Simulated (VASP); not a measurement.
This VASP 6.6.1 run on Ge needs a look.

Contents of INCAR:

```
  ALGO = Normal
  EDIFF = 1E-7
  EDIFFG = -0.005
  ENCUT = 600
  GGA = LIBXC
  GGA_COMPAT = F
  IBRION = 2
  ISIF = 3
  ISMEAR = 0
  LASPH = T
  LCHARG = F
  LIBXC1 = GGA_X_PBE
  LREAL = F
  LWAVE = F
  NELM = 80
  NSW = 20
  PREC = Accurate
  SIGMA = 0.02
```

Contents of KPOINTS:

```
k-points
0
Gamma
  6 6 6
```

The input POSCAR:

```
Ge
1.0
    0.0000000000      2.8289100000      2.8289100000
    2.8289100000      0.0000000000      2.8289100000
    2.8289100000      2.8289100000      0.0000000000
Ge
2
Direct
    0.7500000000      0.7500000000      0.7500000000
    0.5000000000      0.5000000000      0.5000000000
```

Potentials or basis: VASP PAW PBE potentials, release 64 (Ge_d).

Run with:

```console
$ cat potpaw_PBE.64/Ge_d/POTCAR > POTCAR
$ mpirun -np 1 vasp_std > vasp.out
```

OUTCAR:

```text
EDIFF = 1E-7
   EDIFFG = -0.005
   ENCUT = 600
   GGA = LIBXC
   IBRION = 2
   ISIF = 3
   ISMEAR = 0
   LASPH = T
   LREAL = F
   NELM = 80
   NSW = 20
   PREC = Accurate

 ion  position               nearest neighbor table
   1  0.750  0.750  0.750-   2 2.45   2 2.45   2 2.45   2 2.45
   2  0.500  0.500  0.500-   1 2.45   1 2.45   1 2.45   1 2.45

  LATTYP: Found a face centered cubic cell.
 ALAT       =     5.6578200000

  Lattice vectors:

 A1 = (   0.0000000000,   2.8289100000,   2.8289100000)
 A2 = (   2.8289100000,   0.0000000000,   2.8289100000)
 A3 = (   2.8289100000,   2.8289100000,   0.0000000000)

Analysis of symmetry for initial positions (statically):
[... 400 lines left out ...]
 Free energy of the ion-electron system (eV)
  ---------------------------------------------------
  ext. energy  EPLUGINS =         0.00000000
  ---------------------------------------------------
  free energy    TOTEN  =        -6.34784900 eV

  energy without entropy =       -6.34741771  energy(sigma->0) =       -6.34763336

 E-fermi :   3.9883     XC(G=0):  -7.3094

 val. band max:        3.9720818004   @ k =   0.1667   0.0000   0.0000
 cond. band min:       4.1185742546   @ k =   0.3333   0.0000   0.0000
[... 1 line left out ...]
 Fermi energy:         3.9883497951

[... 336 lines left out ...]
------------------------ aborting loop because EDIFF is reached ----------------------------------------

  FORCE on cell =-STRESS in cart. coord.  units (eV):
  Direction    XX          YY          ZZ          XY          YZ          ZX
  --------------------------------------------------------------------------------------
  -------------------------------------------------------------------------------------
  Total        0.0019624      0.0019624      0.0019624     -0.0000000      0.0000000     -0.0000000
  in kB        0.0546278      0.0546278      0.0546278     -0.0000000      0.0000000     -0.0000000
  external PRESSURE =       0.0546278 kB  Pullay stress =       0.0000000 kB
[... 17 lines left out ...]
  FREE ENERGIE OF THE ION-ELECTRON SYSTEM (eV)
  ---------------------------------------------------
  free  energy   TOTEN  =        -6.3478490037 eV

  energy  without entropy=       -6.3474177104  energy(sigma->0) =       -6.34763336

 reached required accuracy - stopping structural energy minimisation
```

On the terminal:

```text
POSCAR found type information on POSCAR Ge
[... 42 lines left out ...]
 search vector abs. value=  0.279E-06
 reached required accuracy - stopping structural energy minimisation
```

Diagnose the run.

The calculation finished and met its thresholds. The input holds a flaw that was put in on purpose: exchange name alone, without correlation. The program doesn't stop on it, so the numbers can't be trusted though the run ends normally.

Time and hardware: the VASP run behind this (2 atoms in its input) needed 38 s of wall time on one MPI rank of Intel Xeon Platinum 8488C (Sapphire Rapids). The host was shared with other jobs.
